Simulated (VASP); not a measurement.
# ScGa3 (Pm-3m) in VASP: single point with PBEsol

Aim: the single point of ScGa3 with PBEsol.

Everything below comes from runs of VASP 6.6.1. Logs are shortened: lines on timing, memory, paths and dates and some standing lists are left out, and cuts for length are marked.

### 1 The cell of the first run

Symmetry: Pm-3m, No. 221, cubic system. The conventional cell has a = 4.095 Å, b = 4.095 Å, c = 4.095 Å, α = 90.00°, β = 90.00°, γ = 90.00°. Sc (site symmetry m-3m) has 12 Ga at 2.90 Å within 3.8 Å. Ga (site symmetry 4/mmm) has 4 Sc at 2.90 Å and 8 Ga at 2.90 Å within 3.8 Å.

### 2 Single point, PBEsol

The input, INCAR:

```
SYSTEM = ScGa3
PREC = Accurate ; ENCUT = 500
EDIFF = 1E-6 ; ISMEAR = -1
SIGMA = 0.15 ; LREAL = .False.
LASPH = .True. ; NELM = 120
ALGO = Normal ; ISIF = 2
LWAVE = .False. ; LCHARG = .False.
GGA = PS ; NBANDS = 33
GGA_COMPAT = .False.
```

The input, KPOINTS:

```
Automatic mesh
0
Gamma
  6 6 6
  0 0 0
```

The input, POSCAR:

```
ScGa3
1.0
    4.0950000000      0.0000000000      0.0000000000
    0.0000000000      4.0950000000      0.0000000000
    0.0000000000      0.0000000000      4.0950000000
Sc Ga
1 3
Direct
    0.0000000000      0.0000000000      0.0000000000
    0.0000000000      0.5000000000      0.5000000000
    0.5000000000      0.0000000000      0.5000000000
    0.5000000000      0.5000000000      0.0000000000
```

Potentials or basis: VASP PAW PBE potentials, release 64 (Sc_sv, Ga_d).

Launch:

```bash
$ cat potpaw_PBE.64/Sc_sv/POTCAR potpaw_PBE.64/Ga_d/POTCAR > POTCAR
$ mpirun -np 1 vasp_std > vasp.out
```

OUTCAR:

```text
SYSTEM = ScGa3
   PREC = Accurate
   ENCUT = 500
   EDIFF = 1E-6
   ISMEAR = -1
   LREAL = .False.
   LASPH = .True.
   NELM = 120
   ISIF = 2
   GGA = PS

 ion  position               nearest neighbor table
   1  0.000  0.000  0.000-   2 2.90   3 2.90   4 2.90   2 2.90   3 2.90   2 2.90   4 2.90   2 2.90
                             3 2.90   4 2.90   3 2.90   4 2.90
   2  0.000  0.500  0.500-   1 2.90   3 2.90   4 2.90   1 2.90   4 2.90   1 2.90   3 2.90   1 2.90
                             3 2.90   4 2.90   4 2.90   3 2.90
   3  0.500  0.000  0.500-   1 2.90   2 2.90   4 2.90   1 2.90   4 2.90   2 2.90   4 2.90   4 2.90
                             1 2.90   2 2.90   1 2.90   2 2.90
   4  0.500  0.500  0.000-   1 2.90   2 2.90   3 2.90   2 2.90   3 2.90   1 2.90   3 2.90   3 2.90
                             1 2.90   2 2.90   2 2.90   1 2.90

  LATTYP: Found a simple cubic cell.
 ALAT       =     4.0950000000

  Lattice vectors:

 A1 = (   4.0950000000,   0.0000000000,   0.0000000000)
 A2 = (   0.0000000000,   4.0950000000,   0.0000000000)
 A3 = (   0.0000000000,   0.0000000000,   4.0950000000)

Analysis of symmetry for initial positions (statically):
=====================================================================
 Subroutine PRICEL returns:
 Original cell was already a primitive cell.

 Routine SETGRP: Setting up the symmetry group for a
 simple cubic supercell.

 Subroutine GETGRP returns: Found 48 space group operations
 (whereof 48 operations were pure point group operations)
 out of a pool of 48 trial point group operations.

The static configuration has the point symmetry O_h .

Analysis of symmetry for dynamics (positions and initial velocities):
=====================================================================
 Subroutine PRICEL returns:
 Original cell was already a primitive cell.

 Routine SETGRP: Setting up the symmetry group for a
 simple cubic supercell.

 Subroutine GETGRP returns: Found 48 space group operations
 (whereof 48 operations were pure point group operations)
 out of a pool of 48 trial point group operations.

The dynamic configuration has the point symmetry O_h .

 Subroutine INISYM returns: Found 48 space group operations
 (whereof 48 operations are pure point group operations),
 and found     1 'primitive' translations

----------------------------------------------------------------------------------------

                                     Primitive cell

  volume of cell :      68.6692

  direct lattice vectors                    reciprocal lattice vectors
     4.095000000  0.000000000  0.000000000     0.244200244  0.000000000  0.000000000
     0.000000000  4.095000000  0.000000000     0.000000000  0.244200244  0.000000000
     0.000000000  0.000000000  4.095000000     0.000000000  0.000000000  0.244200244

  length of vectors
     4.095000000  4.095000000  4.095000000     0.244200244  0.244200244  0.244200244

  position of ions in fractional coordinates (direct lattice)
     0.000000000  0.000000000  0.000000000
     0.000000000  0.500000000  0.500000000
     0.500000000  0.000000000  0.500000000
     0.500000000  0.500000000  0.000000000

  ion indices of the primitive-cell ions
   primitive index   ion index
                 1           1
                 2           2
                 3           3
                 4           4

----------------------------------------------------------------------------------------

 KPOINTS: Automatic mesh

Automatic generation of k-mesh.
 Grid dimensions read from file:
 generate k-points for:    6    6    6

 Generating k-lattice:

  Cartesian coordinates                     Fractional coordinates (reciprocal lattice)
     0.040700041  0.000000000  0.000000000     0.166666667  0.000000000  0.000000000
     0.000000000  0.040700041  0.000000000     0.000000000  0.166666667  0.000000000
     0.000000000  0.000000000  0.040700041     0.000000000  0.000000000  0.166666667

  Length of vectors
     0.040700041  0.040700041  0.040700041

  Shift w.r.t. Gamma in fractional coordinates (k-lattice)
     0.000000000  0.000000000  0.000000000

 Subroutine IBZKPT returns following result:
 ===========================================

 Found     20 irreducible k-points:

 Following reciprocal coordinates:
            Coordinates               Weight
  0.000000  0.000000  0.000000      1.000000
  0.166667  0.000000  0.000000      6.000000
  0.333333  0.000000  0.000000      6.000000
  0.500000  0.000000  0.000000      3.000000
  0.166667  0.166667  0.000000     12.000000
  0.333333  0.166667  0.000000     24.000000
[... 12 lines left out ...]
  0.500000  0.500000  0.333333      6.000000
  0.500000  0.500000  0.500000      1.000000
   k-points           NKPTS =     20   k-points in BZ     NKDIM =     20   number of bands    NBANDS=     33
   number of dos      NEDOS =    301   number of ions     NIONS =      4
   total plane-waves  NPLWV =  27000
   dimension x,y,z NGX =    30 NGY =   30 NGZ =   30
   dimension x,y,z NGXF=    60 NGYF=   60 NGZF=   60
   ions per type =               1   3
   NGX,Y,Z   is equivalent  to a cutoff of  12.18, 12.18, 12.18 a.u.
   NGXF,Y,Z  is equivalent  to a cutoff of  24.36, 24.36, 24.36 a.u.
 SYSTEM =  ScGa3
   PREC   = accura    normal or accurate (medium, high low for compatibility)
   ISTART =      0    job   : 0-new  1-cont  2-samecut
   ICHARG =      2    charge: 1-file 2-atom 10-const
   ISPIN  =      1    spin polarized calculation?
   LNONCOLLINEAR =      F non collinear calculations
   LSORBIT =      F    spin-orbit coupling
   LASPH  =      T    aspherical Exc in radial PAW
   ENCUT  =  500.0 eV  36.75 Ry    6.06 a.u.   7.47  7.47  7.47*2*pi/ulx,y,z
   NELM   =    120;   NELMIN=  2; NELMDL= -5     # of ELM steps
   EDIFF  = 0.1E-05   stopping-criterion for ELM
   LREAL  =      F    real-space projection
   EDIFFG = 0.1E-04   stopping-criterion for IOM
   NSW    =      0    number of steps for IOM
   IBRION =     -1    ionic relax: 0-MD 1-quasi-New 2-CG
   NFREE  =      0    steps in history (QN), initial steepest desc. (CG)
   ISIF   =      2    stress and relaxation
   ISYM   =      2    0-nonsym 1-usesym 2-fastsym
   POTIM  = 0.5000    time-step for ionic-motion
   TEBEG  =    0.0;   TEEND  =   0.0 temperature during run
   PSTRESS=    0.0 pullay stress
   NELECT =      50.0000    total number of electrons
   NUPDOWN=      -1.0000    fix difference up-down
   EMIN   =  10.00;   EMAX   =-10.00  energy-range for DOS
   EFERMI =   0.00;   METHOD = LEGACY
   ISMEAR =    -1;   SIGMA  =   0.15  broadening in eV -4-tet -1-fermi 0-gaus
   EFERMI_NEDOS =   21; number of points for ismear=-14 and -15
   IALGO  =     38    algorithm
   IMIX   =      4    mixing-type and parameters
     AMIX     =   0.40;   BMIX     =  1.00
     AMIX_MAG =   1.60;   BMIX_MAG =  1.00
  volume/ion in A,a.u.               =      17.17       115.85
  Fermi-wavevector in a.u.,A,eV,Ry     =   1.472802  2.783192 29.513005  2.169145
  Thomas-Fermi vector in A             =   2.587772
   LORBIT       =      0    0 simple, 1 ext, 2 COOP (PROOUT), +10 PAW based schemes
   GGA     = PS    functional components
   LHFCALC =     F    Hartree Fock is set to
   AEXX    =    0.0000 exact exchange contribution
   IVDW    =     0    specifies the selected vdW correction
   LEPSILON=     F    determine dielectric tensor
   LRPA    =     F    only Hartree local field effects (RPA)
 non-spin polarized calculation
  energy-cutoff  :      500.00
  volume of cell :       68.67
 maximum number of plane-waves:      1775
 NGX is ok and might be reduce to    30
   NGX = 15   NGY = 15   NGZ = 15

 number of electron      50.0000070 magnetization

 Free energy of the ion-electron system (eV)
  ---------------------------------------------------
  ext. energy  EPLUGINS =         0.00000000
  ---------------------------------------------------
  free energy    TOTEN  =       -18.92446618 eV

  energy without entropy =      -18.81880685  energy(sigma->0) =      -18.87163652

 E-fermi :   6.3117     XC(G=0): -11.6248

 val. band max:        6.2507466236   @ k =   0.3333   0.3333   0.0000
 cond. band min:       6.5158422638   @ k =   0.5000   0.3333   0.1667
 fundamental gap:      0.2650956402
 Fermi energy:         6.3117267097

 k-point     1 :       0.0000    0.0000    0.0000
  band No.  band energies     occupation
      1     -42.8173      2.00000
      2     -21.5868      2.00000
      3     -21.5868      2.00000
      4     -21.5868      2.00000
      5      -8.7856      2.00000
      6      -8.7596      2.00000
[... 25 lines left out ...]
     32      11.2771      0.00000
     33      11.2771      0.00000

 k-point     2 :       0.1667    0.0000    0.0000
  band No.  band energies     occupation
      1     -42.8170      2.00000
      2     -21.5951      2.00000
      3     -21.5866      2.00000
      4     -21.5866      2.00000
      5      -8.7623      2.00000
      6      -8.7528      2.00000
[... 25 lines left out ...]
     32      11.4937      0.00000
     33      11.4937      0.00000

 k-point     3 :       0.3333    0.0000    0.0000
  band No.  band energies     occupation
      1     -42.8164      2.00000
      2     -21.6115      2.00000
      3     -21.5859      2.00000
      4     -21.5859      2.00000
      5      -8.7381      2.00000
      6      -8.7061      2.00000
[... 25 lines left out ...]
     32      10.8313      0.00000
     33      11.0758      0.00000

 k-point     4 :       0.5000    0.0000    0.0000
  band No.  band energies     occupation
      1     -42.8161      2.00000
      2     -21.6198      2.00000
      3     -21.5856      2.00000
      4     -21.5856      2.00000
      5      -8.7301      2.00000
      6      -8.6685      2.00000
[... 25 lines left out ...]
     32      10.2479      0.00000
     33      10.4090      0.00000

 k-point     5 :       0.1667    0.1667    0.0000
  band No.  band energies     occupation
      1     -42.8167      2.00000
      2     -21.5953      2.00000
      3     -21.5938      2.00000
      4     -21.5862      2.00000
      5      -8.7454      2.00000
      6      -8.7357      2.00000
[... 460 lines left out ...]
 k-point    18 :       0.5000    0.3333    0.3333
  band No.  band energies     occupation
      1     -42.8143      2.00000
      2     -21.6118      2.00000
      3     -21.6048      2.00000
      4     -21.6033      2.00000
      5      -8.6838      2.00000
      6      -8.6592      2.00000
[... 25 lines left out ...]
     32      10.7391      0.00000
     33      13.5785      0.00000

 k-point    19 :       0.5000    0.5000    0.3333
  band No.  band energies     occupation
      1     -42.8140      2.00000
      2     -21.6105      2.00000
      3     -21.6105      2.00000
      4     -21.6030      2.00000
      5      -8.6701      2.00000
      6      -8.6691      2.00000
[... 25 lines left out ...]
     32       9.9460      0.00000
     33      14.9279      0.00000

 k-point    20 :       0.5000    0.5000    0.5000
  band No.  band energies     occupation
      1     -42.8137      2.00000
      2     -21.6092      2.00000
      3     -21.6092      2.00000
      4     -21.6092      2.00000
      5      -8.6841      2.00000
      6      -8.6841      2.00000
[... 25 lines left out ...]
     32       9.9563      0.00000
     33      16.7711      0.00000

------------------------ aborting loop because EDIFF is reached ----------------------------------------

  FORCE on cell =-STRESS in cart. coord.  units (eV):
  Direction    XX          YY          ZZ          XY          YZ          ZX
  --------------------------------------------------------------------------------------
  -------------------------------------------------------------------------------------
  Total       -0.9651854     -0.9651854     -0.9651854     -0.0000000     -0.0000000      0.0000000
  in kB      -22.5195455    -22.5195455    -22.5195455     -0.0000000     -0.0000000      0.0000000
  external PRESSURE =     -22.5195455 kB  Pullay stress =       0.0000000 kB

 VOLUME and BASIS-vectors are now :
 -----------------------------------------------------------------------------
  energy-cutoff  :      500.00
  volume of cell :       68.67
      direct lattice vectors                 reciprocal lattice vectors
     4.095000000  0.000000000  0.000000000     0.244200244  0.000000000  0.000000000
     0.000000000  4.095000000  0.000000000     0.000000000  0.244200244  0.000000000
     0.000000000  0.000000000  4.095000000     0.000000000  0.000000000  0.244200244

 POSITION                                       TOTAL-FORCE (eV/Angst)
 -----------------------------------------------------------------------------------
      0.00000      0.00000      0.00000         0.000000      0.000000      0.000000
      0.00000      2.04750      2.04750         0.000000      0.000000      0.000000
      2.04750      0.00000      2.04750         0.000000      0.000000      0.000000
      2.04750      2.04750      0.00000         0.000000      0.000000      0.000000
 -----------------------------------------------------------------------------------
    total drift:                                0.000000      0.000000     -0.000000

  FREE ENERGIE OF THE ION-ELECTRON SYSTEM (eV)
  ---------------------------------------------------
  free  energy   TOTEN  =       -18.9244661828 eV

  energy  without entropy=      -18.8188068488  energy(sigma->0) =      -18.87163652
```

Wall time 28 s (1 thread of Intel Xeon 8481C, shared host); peak memory 0.19 GiB.

What came out:

| Item | Value |
| --- | --- |
| Free energy | -18.9245 eV |
| Pressure | -2.3 GPa |
| Band gap on the k mesh | zero (bands 25 and 26 overlap by 3.41 eV) |

Levels at points of the mesh, in eV from the Fermi level:
```
           k point  band 23  band 24  band 25  band 26  band 27  band 28
(0.00, 0.00, 0.00)    -1.97    -1.97    -1.97     1.71     1.71     1.71
(0.50, 0.00, 0.00)    -1.68    -1.26    -1.22     1.45     1.45     1.81
(0.50, 0.50, 0.00)    -4.39    -0.46    -0.46     1.35     2.00     2.24
(0.50, 0.50, 0.50)    -4.52    -3.08    -3.08    -3.08     2.27     2.50
```

Caveat: the PAW data sets were made with another functional, which shifts forces and pressure a little.

The gap in the log of VASP goes by the Fermi energy; the results here count the filled bands.